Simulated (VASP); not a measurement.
# CaHBr (P4/nmm) in VASP: single point with r2SCAN

Aim: the single point of CaHBr with r2SCAN.

Everything below comes from runs of VASP 6.6.1. Logs are shortened: lines on timing, memory, paths and dates and some standing lists are left out, and cuts for length are marked.

### 1 Starting point

It takes space group P4/nmm (No. 129, tetragonal). Conventional cell: a = 3.910 Å, b = 3.910 Å, c = 8.018 Å, α = 90.00°, β = 90.00°, γ = 90.00°. Ca (site symmetry 4mm) is surrounded by 4 H at 2.25 Å. H (site symmetry -4m2) has 4 Ca at 2.25 Å as nearest neighbours. Br (site symmetry 4mm) has 4 Ca at 3.16 Å and 4 H at 3.29 Å as nearest neighbours.

### 2 Single point, r2SCAN

Contents of POSCAR:

```
CaHBr
1.0
    3.9099891000      0.0000000000      0.0000000000
    0.0000000000      3.9099891000      0.0000000000
    0.0000000000      0.0000000000      8.0176059600
Ca H Br
2 2 2
Direct
    0.0000000000      0.5000000000      0.1400000000
    0.5000000000      0.0000000000      0.8600000000
    0.0000000000      0.0000000000      0.0000000000
    0.5000000000      0.5000000000      0.0000000000
    0.0000000000      0.5000000000      0.6700000000
    0.5000000000      0.0000000000      0.3300000000
```

Contents of INCAR.step1:

```
SYSTEM = CaHBr
PREC     = Accurate       ! precision mode
ENCUT    = 520            ! plane-wave cutoff, eV
ISMEAR   = -1             ! smearing method
SIGMA    = 0.1            ! smearing width, eV
LREAL    = .FALSE.        ! projectors in reciprocal space
LASPH    = .TRUE.         ! aspherical terms in the spheres
NELM     = 100            ! most SCF steps
NBANDS   = 27             ! bands
GGA      = PE             ! functional
ALGO     = Normal         ! electronic algorithm
EDIFF    = 1E-4           ! SCF threshold, eV
LWAVE    = .TRUE.         ! write WAVECAR
LCHARG   = .FALSE.        ! write CHGCAR
```

Contents of INCAR.step2:

```
SYSTEM = CaHBr
PREC     = Accurate       ! precision mode
ENCUT    = 520            ! plane-wave cutoff, eV
EDIFF    = 1E-6           ! SCF threshold, eV
ISMEAR   = -1             ! smearing method
SIGMA    = 0.1            ! smearing width, eV
LREAL    = .FALSE.        ! projectors in reciprocal space
LASPH    = .TRUE.         ! aspherical terms in the spheres
NELM     = 100            ! most SCF steps
ALGO     = Normal         ! electronic algorithm
ISIF     = 2              ! what is computed and relaxed
LWAVE    = .FALSE.        ! write WAVECAR
LCHARG   = .FALSE.        ! write CHGCAR
METAGGA  = R2SCAN         ! meta-GGA
LMIXTAU  = .TRUE.       
NBANDS   = 27             ! bands
ISTART   = 1
```

Contents of KPOINTS:

```
regular mesh
0
G
  7 7 3
  0 0 0
```

Potentials or basis: VASP PAW PBE potentials, release 64 (Ca_sv, H, Br).

Command:

```
cat potpaw_PBE.64/Ca_sv/POTCAR potpaw_PBE.64/H/POTCAR potpaw_PBE.64/Br/POTCAR > POTCAR
cp INCAR.step1 INCAR
mpirun -np 1 vasp_std > vasp.out
cp INCAR.step2 INCAR
mpirun -np 1 vasp_std > vasp.out
```

OUTCAR:

```text
SYSTEM = CaHBr
   PREC = Accurate
   ENCUT = 520
   EDIFF = 1E-6
   ISMEAR = -1
   LREAL = .FALSE.
   LASPH = .TRUE.
   NELM = 100
   ISIF = 2
   METAGGA = R2SCAN
   ISTART = 1

 ion  position               nearest neighbor table
   1  0.000  0.500  0.140-
   2  0.500  0.000  0.860-
   3  0.000  0.000  0.000-
   4  0.500  0.500  0.000-
   5  0.000  0.500  0.670-
   6  0.500  0.000  0.330-

  LATTYP: Found a simple tetragonal cell.
 ALAT       =     3.9099891000
 C/A-ratio  =     2.0505443250

  Lattice vectors:

 A1 = (   3.9099891000,   0.0000000000,   0.0000000000)
 A2 = (   0.0000000000,   3.9099891000,   0.0000000000)
 A3 = (   0.0000000000,   0.0000000000,   8.0176059600)

Analysis of symmetry for initial positions (statically):
=====================================================================
 Subroutine PRICEL returns:
 Original cell was already a primitive cell.

 Routine SETGRP: Setting up the symmetry group for a
 simple tetragonal supercell.

 Subroutine GETGRP returns: Found 16 space group operations
 (whereof  8 operations were pure point group operations)
 out of a pool of 16 trial point group operations.

The static configuration has the point symmetry D_2d.
 The point group associated with its full space group is D_4h.

Analysis of symmetry for dynamics (positions and initial velocities):
=====================================================================
 Subroutine PRICEL returns:
 Original cell was already a primitive cell.

 Routine SETGRP: Setting up the symmetry group for a
 simple tetragonal supercell.

 Subroutine GETGRP returns: Found 16 space group operations
 (whereof  8 operations were pure point group operations)
 out of a pool of 16 trial point group operations.

The dynamic configuration has the point symmetry D_2d.
 The point group associated with its full space group is D_4h.

 Subroutine INISYM returns: Found 16 space group operations
 (whereof  8 operations are pure point group operations),
 and found     1 'primitive' translations

----------------------------------------------------------------------------------------

                                     Primitive cell

  volume of cell :     122.5733

  direct lattice vectors                    reciprocal lattice vectors
     3.909989100  0.000000000  0.000000000     0.255755189  0.000000000  0.000000000
     0.000000000  3.909989100  0.000000000     0.000000000  0.255755189  0.000000000
     0.000000000  0.000000000  8.017605960     0.000000000  0.000000000  0.124725511

  length of vectors
     3.909989100  3.909989100  8.017605960     0.255755189  0.255755189  0.124725511

  position of ions in fractional coordinates (direct lattice)
     0.000000000  0.500000000  0.140000000
     0.500000000  0.000000000  0.860000000
     0.000000000  0.000000000  0.000000000
     0.500000000  0.500000000  0.000000000
     0.000000000  0.500000000  0.670000000
     0.500000000  0.000000000  0.330000000

  ion indices of the primitive-cell ions
   primitive index   ion index
                 1           1
                 2           2
                 3           3
                 4           4
                 5           5
                 6           6

----------------------------------------------------------------------------------------

 KPOINTS: regular mesh

Automatic generation of k-mesh.
 Grid dimensions read from file:
 generate k-points for:    7    7    3

 Generating k-lattice:

  Cartesian coordinates                     Fractional coordinates (reciprocal lattice)
     0.036536456  0.000000000  0.000000000     0.142857143  0.000000000  0.000000000
     0.000000000  0.036536456  0.000000000     0.000000000  0.142857143  0.000000000
     0.000000000  0.000000000  0.041575170     0.000000000  0.000000000  0.333333333

  Length of vectors
     0.036536456  0.036536456  0.041575170

  Shift w.r.t. Gamma in fractional coordinates (k-lattice)
     0.000000000  0.000000000  0.000000000

 Subroutine IBZKPT returns following result:
 ===========================================

 Found     20 irreducible k-points:

 Following reciprocal coordinates:
            Coordinates               Weight
  0.000000  0.000000  0.000000      1.000000
  0.142857  0.000000  0.000000      4.000000
  0.285714  0.000000  0.000000      4.000000
  0.428571  0.000000  0.000000      4.000000
  0.142857  0.142857  0.000000      4.000000
  0.285714  0.142857  0.000000      8.000000
[... 12 lines left out ...]
  0.428571  0.285714  0.333333     16.000000
  0.428571  0.428571  0.333333      8.000000
   k-points           NKPTS =     20   k-points in BZ     NKDIM =     20   number of bands    NBANDS=     27
   number of dos      NEDOS =    301   number of ions     NIONS =      6
   total plane-waves  NPLWV =  54000
   dimension x,y,z NGX =    30 NGY =   30 NGZ =   60
   dimension x,y,z NGXF=    60 NGYF=   60 NGZF=  120
   ions per type =               2   2   2
   NGX,Y,Z   is equivalent  to a cutoff of  12.76, 12.76, 12.44 a.u.
   NGXF,Y,Z  is equivalent  to a cutoff of  25.51, 25.51, 24.88 a.u.
 SYSTEM =  CaHBr
   PREC   = accura    normal or accurate (medium, high low for compatibility)
   ISTART =      1    job   : 0-new  1-cont  2-samecut
   ICHARG =      0    charge: 1-file 2-atom 10-const
   ISPIN  =      1    spin polarized calculation?
   LNONCOLLINEAR =      F non collinear calculations
   LSORBIT =      F    spin-orbit coupling
   LASPH  =      T    aspherical Exc in radial PAW
   ENCUT  =  520.0 eV  38.22 Ry    6.18 a.u.   7.27  7.27 14.91*2*pi/ulx,y,z
   NELM   =    100;   NELMIN=  2; NELMDL=  0     # of ELM steps
   EDIFF  = 0.1E-05   stopping-criterion for ELM
   LREAL  =      F    real-space projection
   EDIFFG = 0.1E-04   stopping-criterion for IOM
   NSW    =      0    number of steps for IOM
   IBRION =     -1    ionic relax: 0-MD 1-quasi-New 2-CG
   NFREE  =      0    steps in history (QN), initial steepest desc. (CG)
   ISIF   =      2    stress and relaxation
   ISYM   =      2    0-nonsym 1-usesym 2-fastsym
   POTIM  = 0.5000    time-step for ionic-motion
   TEBEG  =    0.0;   TEEND  =   0.0 temperature during run
   PSTRESS=    0.0 pullay stress
   NELECT =      36.0000    total number of electrons
   NUPDOWN=      -1.0000    fix difference up-down
   EMIN   =  10.00;   EMAX   =-10.00  energy-range for DOS
   EFERMI =   0.00;   METHOD = LEGACY
   ISMEAR =    -1;   SIGMA  =   0.10  broadening in eV -4-tet -1-fermi 0-gaus
   EFERMI_NEDOS =   21; number of points for ismear=-14 and -15
   IALGO  =     38    algorithm
   IMIX   =      4    mixing-type and parameters
     AMIX     =   0.40;   BMIX     =  1.00
     AMIX_MAG =   1.60;   BMIX_MAG =  1.00
  volume/ion in A,a.u.               =      20.43       137.86
  Fermi-wavevector in a.u.,A,eV,Ry     =   1.088204  2.056408 16.111861  1.184188
  Thomas-Fermi vector in A             =   2.224381
   LORBIT       =      0    0 simple, 1 ext, 2 COOP (PROOUT), +10 PAW based schemes
   METAGGA = R2SCAN    functional components
   LHFCALC =     F    Hartree Fock is set to
   AEXX    =    0.0000 exact exchange contribution
   IVDW    =     0    specifies the selected vdW correction
   LEPSILON=     F    determine dielectric tensor
   LRPA    =     F    only Hartree local field effects (RPA)
 non-spin polarized calculation
  energy-cutoff  :      520.00
  volume of cell :      122.57
 maximum number of plane-waves:      3310
 NGX is ok and might be reduce to    30
   NGX = 15   NGY = 15   NGZ = 29

 number of electron      36.0000006 magnetization

 Free energy of the ion-electron system (eV)
  ---------------------------------------------------
  ext. energy  EPLUGINS =         0.00000000
  ---------------------------------------------------
  free energy    TOTEN  =       -56.43377989 eV

  energy without entropy =      -56.43377989  energy(sigma->0) =      -56.43377989

 E-fermi :   2.5781     XC(G=0):  -9.1355

 val. band max:        0.2967099067   @ k =   0.0000   0.0000   0.3333
 cond. band min:       4.8164060491   @ k =   0.4286   0.4286   0.0000
 fundamental gap:      4.5196961424
 Fermi energy:         2.5780981379

 k-point     1 :       0.0000    0.0000    0.0000
  band No.  band energies     occupation
      1     -40.3105      2.00000
      2     -40.2769      2.00000
      3     -20.5593      2.00000
      4     -20.4163      2.00000
      5     -20.4163      2.00000
      6     -20.4122      2.00000
[... 19 lines left out ...]
     26       7.7033      0.00000
     27       7.8973      0.00000

 k-point     2 :       0.1429    0.0000    0.0000
  band No.  band energies     occupation
      1     -40.3079      2.00000
      2     -40.2775      2.00000
      3     -20.5557      2.00000
      4     -20.4607      2.00000
      5     -20.4104      2.00000
      6     -20.3874      2.00000
[... 19 lines left out ...]
     26       7.5174      0.00000
     27       7.7395      0.00000

 k-point     3 :       0.2857    0.0000    0.0000
  band No.  band energies     occupation
      1     -40.3009      2.00000
      2     -40.2799      2.00000
      3     -20.5527      2.00000
      4     -20.5141      2.00000
      5     -20.3948      2.00000
      6     -20.3800      2.00000
[... 19 lines left out ...]
     26       7.5059      0.00000
     27       7.9909      0.00000

 k-point     4 :       0.4286    0.0000    0.0000
  band No.  band energies     occupation
      1     -40.2923      2.00000
      2     -40.2848      2.00000
      3     -20.5581      2.00000
      4     -20.5509      2.00000
      5     -20.3921      2.00000
      6     -20.3851      2.00000
[... 19 lines left out ...]
     26       7.6266      0.00000
     27       7.8785      0.00000

 k-point     5 :       0.1429    0.1429    0.0000
  band No.  band energies     occupation
      1     -40.3053      2.00000
      2     -40.2780      2.00000
      3     -20.5522      2.00000
      4     -20.4610      2.00000
      5     -20.4400      2.00000
      6     -20.3710      2.00000
[... 19 lines left out ...]
     26       7.4929      0.00000
     27       7.9733      0.00000

 k-point     6 :       0.2857    0.1429    0.0000
  band No.  band energies     occupation
      1     -40.2988      2.00000
      2     -40.2799      2.00000
      3     -20.5488      2.00000
      4     -20.5052      2.00000
      5     -20.4321      2.00000
      6     -20.3905      2.00000
[... 324 lines left out ...]
      1     -40.2909      2.00000
      2     -40.2842      2.00000
      3     -20.5528      2.00000
      4     -20.5435      2.00000
      5     -20.4146      2.00000
      6     -20.4057      2.00000
[... 19 lines left out ...]
     26       7.6272      0.00000
     27       7.7590      0.00000

 k-point    18 :       0.2857    0.2857    0.3333
  band No.  band energies     occupation
      1     -40.2937      2.00000
      2     -40.2806      2.00000
      3     -20.5436      2.00000
      4     -20.4928      2.00000
      5     -20.4756      2.00000
      6     -20.4154      2.00000
[... 19 lines left out ...]
     26       7.9798      0.00000
     27       8.0653      0.00000

 k-point    19 :       0.4286    0.2857    0.3333
  band No.  band energies     occupation
      1     -40.2876      2.00000
      2     -40.2830      2.00000
      3     -20.5433      2.00000
      4     -20.5296      2.00000
      5     -20.4528      2.00000
      6     -20.4339      2.00000
[... 19 lines left out ...]
     26       7.8650      0.00000
     27       8.0649      0.00000

 k-point    20 :       0.4286    0.4286    0.3333
  band No.  band energies     occupation
      1     -40.2843      2.00000
      2     -40.2827      2.00000
      3     -20.5415      2.00000
      4     -20.5349      2.00000
      5     -20.4592      2.00000
      6     -20.4495      2.00000
[... 19 lines left out ...]
     26       8.0473      0.00000
     27       8.0558      0.00000

------------------------ aborting loop because EDIFF is reached ----------------------------------------

  FORCE on cell =-STRESS in cart. coord.  units (eV):
  Direction    XX          YY          ZZ          XY          YZ          ZX
  --------------------------------------------------------------------------------------
  -------------------------------------------------------------------------------------
  Total       -0.6516458     -0.6516458     -0.3050670      0.0000000      0.0000000      0.0000000
  in kB       -8.5177792     -8.5177792     -3.9875852      0.0000000      0.0000000      0.0000000
  external PRESSURE =      -7.0077146 kB  Pullay stress =       0.0000000 kB

 VOLUME and BASIS-vectors are now :
 -----------------------------------------------------------------------------
  energy-cutoff  :      520.00
  volume of cell :      122.57
      direct lattice vectors                 reciprocal lattice vectors
     3.909989100  0.000000000  0.000000000     0.255755189  0.000000000  0.000000000
     0.000000000  3.909989100  0.000000000     0.000000000  0.255755189  0.000000000
     0.000000000  0.000000000  8.017605960     0.000000000  0.000000000  0.124725511

 POSITION                                       TOTAL-FORCE (eV/Angst)
 -----------------------------------------------------------------------------------
      0.00000      1.95499      1.12246         0.000000      0.000000      1.176998
      1.95499      0.00000      6.89514        -0.000000      0.000000     -1.176998
      0.00000      0.00000      0.00000         0.000000      0.000000     -0.000000
      1.95499      1.95499      0.00000         0.000000     -0.000000     -0.000000
      0.00000      1.95499      5.37180         0.000000      0.000000      0.649208
      1.95499      0.00000      2.64581        -0.000000      0.000000     -0.649208
 -----------------------------------------------------------------------------------
    total drift:                                0.000000      0.000000     -0.000000

  FREE ENERGIE OF THE ION-ELECTRON SYSTEM (eV)
  ---------------------------------------------------
  free  energy   TOTEN  =       -56.4337798900 eV

  energy  without entropy=      -56.4337798898  energy(sigma->0) =      -56.43377989
```

Wall time 2.3 min (1 thread of Intel Xeon Platinum 8488C (Sapphire Rapids), shared host); peak memory 0.26 GiB.

What came out:

* Free energy: -56.4338 eV
* Pressure: -0.7 GPa
* Largest force: 1.177 eV/Å
* Band gap on the k mesh: 4.52 eV, indirect (least direct gap 4.86 eV)

Forces in eV/Å, atoms in the order of the input:
```
Ca   0.000  0.000  1.177
Ca   0.000  0.000 -1.177
H    0.000  0.000  0.000
H    0.000  0.000  0.000
Br   0.000  0.000  0.649
Br   0.000  0.000 -0.649
```

Caveat: the PAW data sets were made with another functional, which shifts forces and pressure a little; an odd mesh through Γ misses points on the zone boundary, where band edges often lie. r2SCAN opens gaps a little over a GGA but as a rule still falls short of measured ones.
